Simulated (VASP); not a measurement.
# Li2BrCl: structure and properties in VASP

Aim: relax Li2BrCl, then compute properties on the relaxed cell. The steps: rough relaxation of the start cell, full relaxation (r2SCAN-L), density, ELF and potential (r2SCAN-L), band structure (r2SCAN-L), density of states (r2SCAN-L) and bands along the symmetry lines (TB-mBJ). The cell is invented: it takes the structure of a Materials Project entry for Na2BrCl (space group 166 there), with some of its atoms replaced by other elements, volume scaled by an estimate. It may not be a known or stable phase.

Main program and level: VASP 6.6.1; r2SCAN-L; plane waves and PAW (Br, Cl, Li_sv).

## (1) Starting point

Before any relaxation, the start is as follows. The structure is trigonal, space group R-3m (No. 166). The conventional cell has a = 3.808 Å, b = 3.808 Å, c = 18.678 Å, α = 90.00°, β = 90.00°, γ = 120.00°. Nearest to Br lie 6 Li at 2.74 Å. Cl has 6 Li at 2.65 Å nearest. Nearest to Li lie 3 Cl at 2.65 Å and 3 Br at 2.74 Å. It derives from Na2BrCl. it takes the structure of a Materials Project entry for Na2BrCl (space group 166 there), with some of its atoms replaced by other elements, volume scaled by an estimate. Farther neighbours and most contacts between anions are not listed.

As a file:

```cif
data_structure
_symmetry_space_group_name_H-M 'R-3m:H'
_symmetry_Int_Tables_number 166
_cell_length_a 3.8078
_cell_length_b 3.8078
_cell_length_c 18.6781
_cell_angle_alpha 90.000
_cell_angle_beta 90.000
_cell_angle_gamma 120.000
_cell_volume 234.54
loop_
_atom_site_label
_atom_site_type_symbol
_atom_site_symmetry_multiplicity
_atom_site_Wyckoff_symbol
_atom_site_fract_x
_atom_site_fract_y
_atom_site_fract_z
_atom_site_occupancy
Br1 Br 3 b 0.33333 0.66667 0.16667 1
Cl1 Cl 3 a 0.00000 0.00000 0.00000 1
Li1 Li 6 c 0.00000 0.00000 0.25419 1
```

## (2) Rough relaxation of the start cell

The start is only an estimate, so a cheap relaxation brings it near a minimum before any careful run.

Contents of INCAR:

```
SYSTEM = Li2BrCl
PREC = Normal
ENCUT = 650
EDIFF = 1E-05
NELM = 60
ISMEAR = -1
SIGMA = 0.05
LREAL = .FALSE.
ALGO = Normal
METAGGA = R2SCANL
LASPH = .TRUE.
NBANDS = 16
LORBIT = 11
LWAVE = .FALSE.
LCHARG = .FALSE.
KPAR = 2
IBRION = 2
NSW = 40
ISIF = 3
EDIFFG = -0.04
```

Contents of POSCAR:

```
Li2BrCl
1.0
    1.9038950000      1.0992140000      6.2260320000
   -1.9038950000      1.0992140000      6.2260320000
    0.0000000000     -2.1984280000      6.2260320000
Br Cl Li
1 1 2
Direct
    0.5000000000      0.5000000000      0.5000000000
    0.0000000000      0.0000000000      0.0000000000
    0.2541929500      0.2541929500      0.2541929500
    0.7458070500      0.7458070500      0.7458070500
```

Contents of KPOINTS:

```
Automatic mesh
0
Gamma
5 5 5
0 0 0
```

PAW data sets: Br, Cl and Li_sv (PBE family, release 64).

The run is started by

```console
$ mpirun -np 2 vasp_std
```

What it wrote:

```text
[banner, memory and clock lines left out]
running    2 mpi-ranks, on    1 nodes
 distrk:  each k-point on    1 cores,    2 groups
 distr:  one band on    1 cores,    1 groups

 POSCAR found type information on POSCAR BrClLi
 POSCAR found :  3 types and       4 ions
|                                                                             |
|               ----> ADVICE to this user running VASP <----                  |
|                                                                             |
|     You enforced a specific xc type in the INCAR file but a different       |
|     [... a line on the potential file left out ...]
|     I HOPE YOU KNOW WHAT YOU ARE DOING!                                     |
|                                                                             |

 LDA part: xc-table for (None), standard interpolation
 POSCAR, INCAR and KPOINTS ok, starting setup
 FFT: planning ... GRIDC
 FFT: planning ... GRID_SOFT
 FFT: planning ... GRID
 WAVECAR not read
 entering main loop
       N       E                     dE             d eps       ncg     rms          rms(c)
DAV:   1     0.789891180862E+02    0.78989E+02   -0.98081E+03   608   0.139E+03
DAV:   2    -0.478194723252E+02   -0.12681E+03   -0.12281E+03   784   0.269E+02
DAV:   3    -0.614465800195E+02   -0.13627E+02   -0.13579E+02  1160   0.702E+01
DAV:   4    -0.618503956328E+02   -0.40382E+00   -0.40372E+00   808   0.137E+01
DAV:   5    -0.618723530311E+02   -0.21957E-01   -0.21957E-01  1016   0.239E+00    0.288E+00
DAV:   6    -0.618120573214E+02    0.60296E-01   -0.52249E-01   640   0.539E+00    0.181E+00
DAV:   7    -0.618159123567E+02   -0.38550E-02   -0.22935E-01   768   0.435E+00    0.121E+00
DAV:   8    -0.618438768307E+02   -0.27964E-01   -0.97608E-02   616   0.457E+00    0.146E-01
DAV:   9    -0.618462393634E+02   -0.23625E-02   -0.50222E-03   904   0.961E-01    0.942E-02
DAV:  10    -0.618497066863E+02   -0.34673E-02   -0.12688E-02   648   0.176E+00    0.526E-02
DAV:  11    -0.618500115274E+02   -0.30484E-03   -0.35618E-04   800   0.288E-01    0.228E-02
DAV:  12    -0.618505206736E+02   -0.50915E-03   -0.15655E-03   640   0.608E-01    0.754E-03
DAV:  13    -0.618506524537E+02   -0.13178E-03   -0.26072E-04   752   0.254E-01    0.800E-03
DAV:  14    -0.618507722006E+02   -0.11975E-03   -0.48526E-04   648   0.342E-01    0.340E-03
DAV:  15    -0.618508200298E+02   -0.47829E-04   -0.32361E-04   640   0.289E-01    0.371E-03
DAV:  16    -0.618508324678E+02   -0.12438E-04   -0.45071E-05   816   0.110E-01    0.126E-03
DAV:  17    -0.618508461924E+02   -0.13725E-04   -0.14065E-04   640   0.193E-01    0.186E-03
DAV:  18    -0.618508512303E+02   -0.50379E-05   -0.41743E-05   640   0.106E-01
   1 F= -.61850851E+02 E0= -.61850851E+02  d E =-.618509E+02
 curvature:   0.00 expect dE= 0.000E+00 dE for cont linesearch  0.000E+00
 trial: gam= 0.00000 g(F)=  0.273E-03 g(S)=  0.279E-01 ort = 0.000E+00 (trialstep = 0.100E+01)
 search vector abs. value=  0.281E-01
 bond charge predicted
       N       E                     dE             d eps       ncg     rms          rms(c)
DAV:   1    -0.619417970975E+02   -0.90951E-01   -0.17220E+00   608   0.922E+00    0.168E+00
DAV:   2    -0.618854779375E+02    0.56319E-01   -0.14010E-01   960   0.254E+00    0.717E-01
DAV:   3    -0.618742811606E+02    0.11197E-01   -0.38739E-02   672   0.112E+00    0.365E-01
DAV:   4    -0.618741702099E+02    0.11095E-03   -0.16507E-03   896   0.378E-01    0.993E-02
DAV:   5    -0.618741899125E+02   -0.19703E-04   -0.46762E-04   792   0.193E-01    0.414E-02
DAV:   6    -0.618741952164E+02   -0.53039E-05   -0.89258E-05   824   0.963E-02
   2 F= -.61874195E+02 E0= -.61874195E+02  d E =-.233440E-01
[... from here on, the cycles between the ionic steps are left out ...]
   3 F= -.61883595E+02 E0= -.61883595E+02  d E =-.327433E-01
   4 F= -.61884033E+02 E0= -.61884033E+02  d E =-.331816E-01
   5 F= -.61884029E+02 E0= -.61884029E+02  d E =-.331778E-01
   6 F= -.61884791E+02 E0= -.61884791E+02  d E =-.761548E-03
   7 F= -.61884408E+02 E0= -.61884408E+02  d E =-.379009E-03
   8 F= -.61885422E+02 E0= -.61885422E+02  d E =-.139275E-02
   9 F= -.61885974E+02 E0= -.61885974E+02  d E =-.551769E-03
  10 F= -.61885976E+02 E0= -.61885976E+02  d E =-.554105E-03
 curvature:  -0.22 expect dE=-0.983E-04 dE for cont linesearch -0.829E-07
 trial: gam= 0.12652 g(F)=  0.290E-04 g(S)=  0.412E-03 ort = 0.223E-04 (trialstep = 0.700E+00)
 search vector abs. value=  0.468E-03
 bond charge predicted
       N       E                     dE             d eps       ncg     rms          rms(c)
DAV:   1    -0.618863921185E+02   -0.41770E-03   -0.20842E-02   608   0.125E+00    0.118E-01
DAV:   2    -0.618862200205E+02    0.17210E-03   -0.10724E-03   744   0.362E-01    0.543E-02
DAV:   3    -0.618861816847E+02    0.38336E-04   -0.28434E-04   768   0.136E-01    0.265E-02
DAV:   4    -0.618862016961E+02   -0.20011E-04   -0.17748E-05   720   0.510E-02    0.802E-03
DAV:   5    -0.618862072348E+02   -0.55386E-05   -0.64878E-06   464   0.361E-02
  11 F= -.61886207E+02 E0= -.61886207E+02  d E =-.231319E-03
 trial-energy change:   -0.000231  1 .order   -0.000186   -0.000311   -0.000060
 step:   0.7761(harm=  0.8684)  dis= 0.00116  next Energy=   -61.886211 (dE=-0.235E-03)
 reached required accuracy - stopping structural energy minimisation
```

It took 8.3 min on 2 MPI ranks of AMD EPYC 7R43, shared host; peak memory 0.59 GiB.

Lines that name or quote the potential files are left out of all logs, and their timing lines are given in words.

OUTCAR, selected parts (step 2):

```text
ion  position               nearest neighbor table
   1  0.500  0.500  0.500-
   2  0.000  0.000  0.000-
   3  0.254  0.254  0.254-
   4  0.746  0.746  0.746-

  LATTYP: Found a trigonal (rhomboedric) cell.
 ALAT       =     6.6027692716
 COS(alpha) =     0.8337109166

 Subroutine GETGRP returns: Found 12 space group operations
 (whereof 12 operations were pure point group operations)

The static configuration has the point symmetry D_3d.

 Found     19 irreducible k-points:

   k-points           NKPTS =     19   k-points in BZ     NKDIM =     19   number of bands    NBANDS=     16

   dimension x,y,z NGX =    42 NGY =   42 NGZ =   42
   dimension x,y,z NGXF=    84 NGYF=   84 NGZF=   84

   ENCUT  =  650.0 eV  47.77 Ry    6.91 a.u.  13.73 13.73 13.73*2*pi/ulx,y,z

   NELECT =      20.0000    total number of electrons

 k-points in reciprocal lattice and weights: Automatic mesh
   0.00000000  0.00000000  0.00000000       0.008
   0.20000000  0.00000000  0.00000000       0.048
   0.40000000  0.00000000  0.00000000       0.048
   0.20000000  0.20000000  0.00000000       0.048
   0.40000000  0.20000000  0.00000000       0.096
  -0.40000000  0.20000000  0.00000000       0.096
  -0.20000000  0.20000000  0.00000000       0.048
   0.40000000  0.40000000  0.00000000       0.048
  -0.40000000  0.40000000  0.00000000       0.048
[...]
0.40000000  0.40000000  0.40000000       0.016
  -0.40000000  0.40000000  0.40000000       0.048

 average (electrostatic) potential at core
       1 -62.2204       2 -92.3774       3 -64.5418       4 -64.5418

 E-fermi :   2.2517

 k-point     1 :       0.0000    0.0000    0.0000
  band No.  band energies     occupation
    ...
      6      -0.3283      2.00000
      7      -0.3283      2.00000
      8       0.2347      2.00000
      9       0.9998      2.00000
     10       0.9998      2.00000
     11       6.4873      0.00000
     12       7.2670      0.00000
     13       9.8096      0.00000
     14       9.8096      0.00000
     15      11.5606      0.00000
    ...

 k-point     2 :       0.2000    0.0000    0.0000
  band No.  band energies     occupation
    ...
      6      -1.1678      2.00000
      7      -0.5123      2.00000
      8      -0.1994      2.00000
      9       0.1172      2.00000
     10       0.7257      2.00000
     11       7.4754      0.00000
     12       8.3952      0.00000
     13       9.9326      0.00000
     14      10.5599      0.00000
     15      10.6629      0.00000
    ...

 k-point     3 :       0.4000    0.0000    0.0000
  band No.  band energies     occupation
    ...
      6      -1.6584      2.00000
      7      -1.5046      2.00000
      8      -0.7812      2.00000
      9      -0.3849      2.00000
     10       0.3343      2.00000
     11       8.2625      0.00000
     12       8.4624      0.00000
     13       9.2411      0.00000
     14      10.2135      0.00000
     15      10.3667      0.00000
    ...

  Total        0.0148024      0.0148024     -0.0894453      0.0000000      0.0000000      0.0000000
  in kB        0.3207123      0.3207122     -1.9379434      0.0000000      0.0000000      0.0000000
  external PRESSURE =      -0.4321730 kB  Pullay stress =       0.0000000 kB

  energy-cutoff  :      650.00
  volume of cell :       73.95
      direct lattice vectors                 reciprocal lattice vectors
     1.850676948  1.068488568  6.232687306     0.270171410  0.155983575  0.053481479
    -1.850676948  1.068488568  6.232687306    -0.270171410  0.155983575  0.053481479
    -0.000000000 -2.136977135  6.232687306     0.000000000 -0.311967150  0.053481479

 POSITION                                       TOTAL-FORCE (eV/Angst)
 -----------------------------------------------------------------------------------
     -0.00000      0.00000      9.34903         0.000000      0.000000      0.000000
      0.00000      0.00000      0.00000        -0.000000      0.000000     -0.000000
     -0.00000      0.00000      4.76752         0.000000     -0.000000     -0.028879
     -0.00000      0.00000     13.93054        -0.000000      0.000000      0.028879
 -----------------------------------------------------------------------------------
    total drift:                               -0.000000     -0.000000      0.000000

  FREE ENERGIE OF THE ION-ELECTRON SYSTEM (eV)
  ---------------------------------------------------
  free  energy   TOTEN  =       -61.8862072348 eV

  energy  without entropy=      -61.8862072348  energy(sigma->0) =      -61.88620723

 reached required accuracy - stopping structural energy minimisation

 total charge
# of ion       s       p       d       tot
------------------------------------------
    1        1.616   3.340   0.005   4.961
    2        1.596   3.597   0.000   5.193
    3        2.003   0.015   0.000   2.017
    4        2.003   0.015   0.000   2.017
--------------------------------------------------
tot          7.218   6.966   0.005  14.189

[... 3 further parts left out ...]
```

The gap is read on the k-mesh alone, so it is an upper bound where the band edges lie off the mesh. This relaxation is a rough one on cheap settings, only to bring the start near its minimum. The PAW data sets were made with PBE, which is usual practice but a small mismatch for other functionals. The run keeps the 12 symmetry operations of its start, so it cannot find a distortion of lower symmetry.

Step by step:

```csv
step,energy less that of the first step (eV),largest force (eV/Å),pressure (GPa),volume (Å³)
1,0.0000,0.0532,-1.58,78.18
2,-0.0233,0.1066,-0.92,76.02
3,-0.0327,0.0647,-0.12,74.22
4,-0.0332,0.0376,0.15,73.74
5,-0.0332,0.0380,0.12,73.82
6,-0.0339,0.0899,0.05,73.97
7,-0.0336,0.0560,-0.36,74.39
8,-0.0346,0.0709,-0.12,74.12
9,-0.0351,0.0020,-0.18,74.09
10,-0.0351,0.0173,-0.17,74.09
11,-0.0354,0.0289,-0.04,73.95
```

```csv
"conventional cell, symmetrised",before,after,change
a (Å),3.808,3.701,-2.8 %
b (Å),3.808,3.701,-2.8 %
c (Å),18.678,18.698,+0.1 %
volume (Å³/atom),19.54,18.49,-5.4 %
```

The atoms that moved most (Å, as changes of fractional coordinates times the final cell):

```csv
atom,dx,dy,dz,length
Li3,0.000,0.000,0.015,0.015
Li4,0.000,0.000,-0.015,0.015
```

Final coordinates:

```xyz
4
Lattice="1.8507 1.0685 6.2327 -1.8507 1.0685 6.2327 0.0000 -2.1370 6.2327" Properties=species:S:1:pos:R:3 pbc="T T T"
Br    0.0000    0.0000    9.3490
Cl    0.0000    0.0000    0.0000
Li    0.0000    0.0000    4.7675
Li    0.0000    0.0000   13.9305
```

Numbers from this step:

```yaml
electrons: 20
bands: 16
irreducible_k_points: 19
symmetry_operations: 12
free_energy_toten: -61.8862 eV
fermi_energy: 2.252 eV
pressure: -0.04322 GPa
metallic: no
valence_top_at_k: 0, 0, 0
conduction_bottom_at_k: 0, 0, 0
least_direct_gap_at_k: 0, 0, 0
scf_cycles_over_all_ionic_steps: 69
gap_on_the_k_mesh: 5.488 eV
least_direct_gap_on_the_k_mesh: 5.488 eV
```

It ends with a largest force of 0.029 eV/Å and a pressure of -0.04 GPa.

[end of part 1 of 4]

[Lines on the potential files, build, host, timing and source positions are cut from VASP's logs without a mark.]

[Logs are printed without paths, hosts, clocks, repeated set-up lines and the standing remarks that a program may print on its own settings, such as how far it seeks lower states.]

[Hosts, paths, dates, database ids (printed as entryN), source tags and the programs' standing remarks are cut or masked in the printed files.]

[A measured line is paired with the nearest computed mode of its activity, which favours agreement.]

[In band tables of VASP the shares of atoms and orbitals are scaled to a sum of 1 inside the atoms' spheres.]
